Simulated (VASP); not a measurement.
# SiAg (Pm-3m) in VASP: single point with r2SCAN

Aim: the single point of SiAg with r2SCAN.

All numbers are computed with VASP 6.6.1; they aren't measurements. Logs are shortened: lines on timing, memory, paths and dates and some standing lists are left out, and cuts for length are marked.

**1. The cell of the first run**

The structure is cubic, space group Pm-3m (No. 221). Conventional cell: a = 3.090 Å, b = 3.090 Å, c = 3.090 Å, α = 90.00°, β = 90.00°, γ = 90.00°. Si (site symmetry m-3m) is surrounded by 8 Ag at 2.68 Å. Ag (site symmetry m-3m) has 8 Si at 2.68 Å as nearest neighbours.

The cell comes from a database or a generator and needn't be the stable form of this composition.

**2. Single point, r2SCAN (Rh replaced by Ag, lengths x 1.007, strained and moved within the space group)**

Contents of POSCAR:

```
SiAg
1.0
    3.0897914802      0.0000000000      0.0000000000
    0.0000000000      3.0897914802      0.0000000000
    0.0000000000      0.0000000000      3.0897914802
Si Ag
1 1
Direct
    0.5000000000      0.5000000000      0.5000000000
    0.0000000000      0.0000000000      0.0000000000
```

Contents of INCAR.step1:

```
SYSTEM = SiAg
PREC     = Accurate       ! precision mode
ENCUT    = 520            ! plane-wave cutoff, eV
ISMEAR   = 0              ! smearing method
SIGMA    = 0.1            ! smearing width, eV
LREAL    = .False.        ! projectors in reciprocal space
LASPH    = .True.         ! aspherical terms in the spheres
NELM     = 100            ! most SCF steps
NBANDS   = 14             ! bands
GGA      = PE             ! functional
ALGO     = Normal         ! electronic algorithm
EDIFF    = 1E-4           ! SCF threshold, eV
LWAVE    = .True.         ! write WAVECAR
LCHARG   = .False.        ! write CHGCAR
```

Contents of INCAR.step2:

```
SYSTEM = SiAg
PREC     = Accurate       ! precision mode
ENCUT    = 520            ! plane-wave cutoff, eV
EDIFF    = 1E-6           ! SCF threshold, eV
ISMEAR   = 0              ! smearing method
SIGMA    = 0.1            ! smearing width, eV
LREAL    = .False.        ! projectors in reciprocal space
LASPH    = .True.         ! aspherical terms in the spheres
NELM     = 100            ! most SCF steps
ALGO     = Normal         ! electronic algorithm
ISIF     = 2              ! what is computed and relaxed
LWAVE    = .False.        ! write WAVECAR
LCHARG   = .False.        ! write CHGCAR
METAGGA  = R2SCAN         ! meta-GGA
LMIXTAU  = .True.       
NBANDS   = 14             ! bands
ISTART   = 1
```

Contents of KPOINTS:

```
Automatic mesh
0
Gamma
  14 14 14
  0 0 0
```

Potentials or basis: VASP PAW PBE potentials, release 64 (Si, Ag).

Command:

```
> cat potpaw_PBE.64/Si/POTCAR potpaw_PBE.64/Ag/POTCAR > POTCAR
> cp INCAR.step1 INCAR
> mpirun -np 1 vasp_std > vasp.out
> cp INCAR.step2 INCAR
> mpirun -np 1 vasp_std > vasp.out
```

OUTCAR:

```text
SYSTEM = SiAg
   PREC = Accurate
   ENCUT = 520
   EDIFF = 1E-6
   ISMEAR = 0
   LREAL = .False.
   LASPH = .True.
   NELM = 100
   ISIF = 2
   METAGGA = R2SCAN
   ISTART = 1

 ion  position               nearest neighbor table
   1  0.500  0.500  0.500-   2 2.68   2 2.68   2 2.68   2 2.68   2 2.68   2 2.68   2 2.68   2 2.68

   2  0.000  0.000  0.000-   1 2.68   1 2.68   1 2.68   1 2.68   1 2.68   1 2.68   1 2.68   1 2.68

  LATTYP: Found a simple cubic cell.
 ALAT       =     3.0897914802

  Lattice vectors:

 A1 = (   3.0897914802,   0.0000000000,   0.0000000000)
 A2 = (   0.0000000000,   3.0897914802,   0.0000000000)
 A3 = (   0.0000000000,   0.0000000000,   3.0897914802)

Analysis of symmetry for initial positions (statically):
=====================================================================
 Subroutine PRICEL returns:
 Original cell was already a primitive cell.

 Routine SETGRP: Setting up the symmetry group for a
 simple cubic supercell.

 Subroutine GETGRP returns: Found 48 space group operations
 (whereof 48 operations were pure point group operations)
 out of a pool of 48 trial point group operations.

The static configuration has the point symmetry O_h .

Analysis of symmetry for dynamics (positions and initial velocities):
=====================================================================
 Subroutine PRICEL returns:
 Original cell was already a primitive cell.

 Routine SETGRP: Setting up the symmetry group for a
 simple cubic supercell.

 Subroutine GETGRP returns: Found 48 space group operations
 (whereof 48 operations were pure point group operations)
 out of a pool of 48 trial point group operations.

The dynamic configuration has the point symmetry O_h .

 Subroutine INISYM returns: Found 48 space group operations
 (whereof 48 operations are pure point group operations),
 and found     1 'primitive' translations

----------------------------------------------------------------------------------------

                                     Primitive cell

  volume of cell :      29.4977

  direct lattice vectors                    reciprocal lattice vectors
     3.089791480  0.000000000  0.000000000     0.323646436  0.000000000  0.000000000
     0.000000000  3.089791480  0.000000000     0.000000000  0.323646436  0.000000000
     0.000000000  0.000000000  3.089791480     0.000000000  0.000000000  0.323646436

  length of vectors
     3.089791480  3.089791480  3.089791480     0.323646436  0.323646436  0.323646436

  position of ions in fractional coordinates (direct lattice)
     0.500000000  0.500000000  0.500000000
     0.000000000  0.000000000  0.000000000

  ion indices of the primitive-cell ions
   primitive index   ion index
                 1           1
                 2           2

----------------------------------------------------------------------------------------

 KPOINTS: Automatic mesh

Automatic generation of k-mesh.
 Grid dimensions read from file:
 generate k-points for:   14   14   14

 Generating k-lattice:

  Cartesian coordinates                     Fractional coordinates (reciprocal lattice)
     0.023117603  0.000000000  0.000000000     0.071428571  0.000000000  0.000000000
     0.000000000  0.023117603  0.000000000     0.000000000  0.071428571  0.000000000
     0.000000000  0.000000000  0.023117603     0.000000000  0.000000000  0.071428571

  Length of vectors
     0.023117603  0.023117603  0.023117603

  Shift w.r.t. Gamma in fractional coordinates (k-lattice)
     0.000000000  0.000000000  0.000000000

 Subroutine IBZKPT returns following result:
 ===========================================

 Found    120 irreducible k-points:

 Following reciprocal coordinates:
            Coordinates               Weight
  0.000000  0.000000  0.000000      1.000000
  0.071429  0.000000  0.000000      6.000000
  0.142857  0.000000  0.000000      6.000000
  0.214286  0.000000  0.000000      6.000000
  0.285714  0.000000  0.000000      6.000000
  0.357143  0.000000  0.000000      6.000000
[... 16 lines left out ...]
  0.285714  0.214286  0.000000     24.000000
  0.357143  0.214286  0.000000     24.000000
 [... further k-points ...]
   k-points           NKPTS =    120   k-points in BZ     NKDIM =    120   number of bands    NBANDS=     14
   number of dos      NEDOS =    301   number of ions     NIONS =      2
   total plane-waves  NPLWV =  13824
   dimension x,y,z NGX =    24 NGY =   24 NGZ =   24
   dimension x,y,z NGXF=    48 NGYF=   48 NGZF=   48
   ions per type =               1   1
   NGX,Y,Z   is equivalent  to a cutoff of  12.91, 12.91, 12.91 a.u.
   NGXF,Y,Z  is equivalent  to a cutoff of  25.83, 25.83, 25.83 a.u.
 SYSTEM =  SiAg
   PREC   = accura    normal or accurate (medium, high low for compatibility)
   ISTART =      1    job   : 0-new  1-cont  2-samecut
   ICHARG =      0    charge: 1-file 2-atom 10-const
   ISPIN  =      1    spin polarized calculation?
   LNONCOLLINEAR =      F non collinear calculations
   LSORBIT =      F    spin-orbit coupling
   LASPH  =      T    aspherical Exc in radial PAW
   ENCUT  =  520.0 eV  38.22 Ry    6.18 a.u.   5.74  5.74  5.74*2*pi/ulx,y,z
   NELM   =    100;   NELMIN=  2; NELMDL=  0     # of ELM steps
   EDIFF  = 0.1E-05   stopping-criterion for ELM
   LREAL  =      F    real-space projection
   EDIFFG = 0.1E-04   stopping-criterion for IOM
   NSW    =      0    number of steps for IOM
   IBRION =     -1    ionic relax: 0-MD 1-quasi-New 2-CG
   NFREE  =      0    steps in history (QN), initial steepest desc. (CG)
   ISIF   =      2    stress and relaxation
   ISYM   =      2    0-nonsym 1-usesym 2-fastsym
   POTIM  = 0.5000    time-step for ionic-motion
   TEBEG  =    0.0;   TEEND  =   0.0 temperature during run
   PSTRESS=    0.0 pullay stress
   NELECT =      15.0000    total number of electrons
   NUPDOWN=      -1.0000    fix difference up-down
   EMIN   =  10.00;   EMAX   =-10.00  energy-range for DOS
   EFERMI =   0.00;   METHOD = LEGACY
   ISMEAR =     0;   SIGMA  =   0.10  broadening in eV -4-tet -1-fermi 0-gaus
   EFERMI_NEDOS =   21; number of points for ismear=-14 and -15
   IALGO  =     38    algorithm
   IMIX   =      4    mixing-type and parameters
     AMIX     =   0.40;   BMIX     =  1.00
     AMIX_MAG =   1.60;   BMIX_MAG =  1.00
  volume/ion in A,a.u.               =      14.75        99.53
  Fermi-wavevector in a.u.,A,eV,Ry     =   1.306701  2.469306 23.231490  1.707466
  Thomas-Fermi vector in A             =   2.437485
   LORBIT       =      0    0 simple, 1 ext, 2 COOP (PROOUT), +10 PAW based schemes
   METAGGA = R2SCAN    functional components
   LHFCALC =     F    Hartree Fock is set to
   AEXX    =    0.0000 exact exchange contribution
   IVDW    =     0    specifies the selected vdW correction
   LEPSILON=     F    determine dielectric tensor
   LRPA    =     F    only Hartree local field effects (RPA)
 non-spin polarized calculation
 Gauss-broadening in eV      SIGMA  =   0.10
  energy-cutoff  :      520.00
  volume of cell :       29.50
 maximum number of plane-waves:       840
 NGX is ok and might be reduce to    24
   NGX = 11   NGY = 11   NGZ = 11

 number of electron      14.9999999 magnetization

 Free energy of the ion-electron system (eV)
  ---------------------------------------------------
  ext. energy  EPLUGINS =         0.00000000
  ---------------------------------------------------
  free energy    TOTEN  =       -28.64685205 eV

  energy without entropy =      -28.64328749  energy(sigma->0) =      -28.64506977

 E-fermi :  10.8769     XC(G=0): -13.0198

 val. band max:       10.8122761078   @ k =   0.2143   0.2143   0.2143
 cond. band min:      10.9188619047   @ k =   0.5000   0.5000   0.0000
 fundamental gap:      0.1065857969
 Fermi energy:        10.8769411481

 k-point     1 :       0.0000    0.0000    0.0000
  band No.  band energies     occupation
      1      -2.5391      2.00000
      2       3.4619      2.00000
      3       3.4619      2.00000
      4       5.1992      2.00000
      5       5.1992      2.00000
      6       5.1992      2.00000
      7      12.4051      0.00000
      8      12.4051      0.00000
      9      12.4051      0.00000
     10      17.7024      0.00000
     11      17.7024      0.00000
     12      18.3110      0.00000
     13      28.2758      0.00000
     14      28.2758      0.00000

 k-point     2 :       0.0714    0.0000    0.0000
  band No.  band energies     occupation
      1      -2.4533      2.00000
      2       3.4790      2.00000
      3       3.4841      2.00000
      4       5.1456      2.00000
      5       5.1456      2.00000
      6       5.2046      2.00000
      7      11.7721      0.00000
      8      12.5395      0.00000
      9      12.5395      0.00000
     10      17.6569      0.00000
     11      17.9883      0.00000
     12      18.8473      0.00000
     13      27.1337      0.00000
     14      27.1337      0.00000

 k-point     3 :       0.1429    0.0000    0.0000
  band No.  band energies     occupation
      1      -2.1982      2.00000
      2       3.5273      2.00000
      3       3.5331      2.00000
      4       5.0017      2.00000
      5       5.0017      2.00000
      6       5.2195      2.00000
      7      10.4674      2.00000
      8      12.9259      0.00000
      9      12.9259      0.00000
     10      17.5274      0.00000
     11      18.1963      0.00000
     12      20.5080      0.00000
     13      25.4171      0.00000
     14      25.4171      0.00000
[... 324 lines left out ...]
 k-point    23 :       0.2857    0.2143    0.0000
  band No.  band energies     occupation
      1      -0.5899      2.00000
      2       3.4487      2.00000
      3       3.9885      2.00000
      4       4.4379      2.00000
      5       4.6841      2.00000
      6       4.9534      2.00000
      7       8.5599      2.00000
      8      10.6779      1.99513
      9      14.9911      0.00000
     10      17.2450      0.00000
     11      19.1637      0.00000
     12      22.2870      0.00000
     13      22.8281      0.00000
     14      24.7260      0.00000

 k-point    24 :       0.3571    0.2143    0.0000
  band No.  band energies     occupation
      1      -0.0130      2.00000
      2       3.1829      2.00000
      3       4.0564      2.00000
      4       4.5169      2.00000
      5       4.5408      2.00000
      6       4.9813      2.00000
      7       7.5563      2.00000
      8      11.3386      0.00000
      9      15.5994      0.00000
     10      16.2949      0.00000
     11      18.8670      0.00000
     12      21.3401      0.00000
     13      23.0691      0.00000
     14      24.5574      0.00000

 [... further k-points ...]

------------------------ aborting loop because EDIFF is reached ----------------------------------------

  FORCE on cell =-STRESS in cart. coord.  units (eV):
  Direction    XX          YY          ZZ          XY          YZ          ZX
  --------------------------------------------------------------------------------------
  -------------------------------------------------------------------------------------
  Total        3.6934229      3.6934229      3.6934229     -0.0000000     -0.0000000      0.0000000
  in kB      200.6097843    200.6097843    200.6097843     -0.0000000     -0.0000000      0.0000000
  external PRESSURE =     200.6097843 kB  Pullay stress =       0.0000000 kB

 VOLUME and BASIS-vectors are now :
 -----------------------------------------------------------------------------
  energy-cutoff  :      520.00
  volume of cell :       29.50
      direct lattice vectors                 reciprocal lattice vectors
     3.089791480  0.000000000  0.000000000     0.323646436  0.000000000  0.000000000
     0.000000000  3.089791480  0.000000000     0.000000000  0.323646436  0.000000000
     0.000000000  0.000000000  3.089791480     0.000000000  0.000000000  0.323646436

 POSITION                                       TOTAL-FORCE (eV/Angst)
 -----------------------------------------------------------------------------------
      1.54490      1.54490      1.54490         0.000000      0.000000      0.000000
      0.00000      0.00000      0.00000         0.000000      0.000000      0.000000
 -----------------------------------------------------------------------------------
    total drift:                                0.000000      0.000000      0.000000

  FREE ENERGIE OF THE ION-ELECTRON SYSTEM (eV)
  ---------------------------------------------------
  free  energy   TOTEN  =       -28.6468520537 eV

  energy  without entropy=      -28.6432874874  energy(sigma->0) =      -28.64506977
```

It took 70 s on 1 thread of Intel Xeon Platinum 8375C at 2.90GHz (Ice Lake), shared host; peak memory 0.18 GiB.

What came out:

| Item | Value |
| --- | --- |
| Free energy | -28.6469 eV |
| Pressure | 20.1 GPa |
| Band gap on the k mesh | none (metal or under the smearing width) |

Caveat: so large a pressure means that the cell lies far from this level's equilibrium, or that cutoff or potentials fall short; the potentials were made for another functional, which shifts forces and pressure.
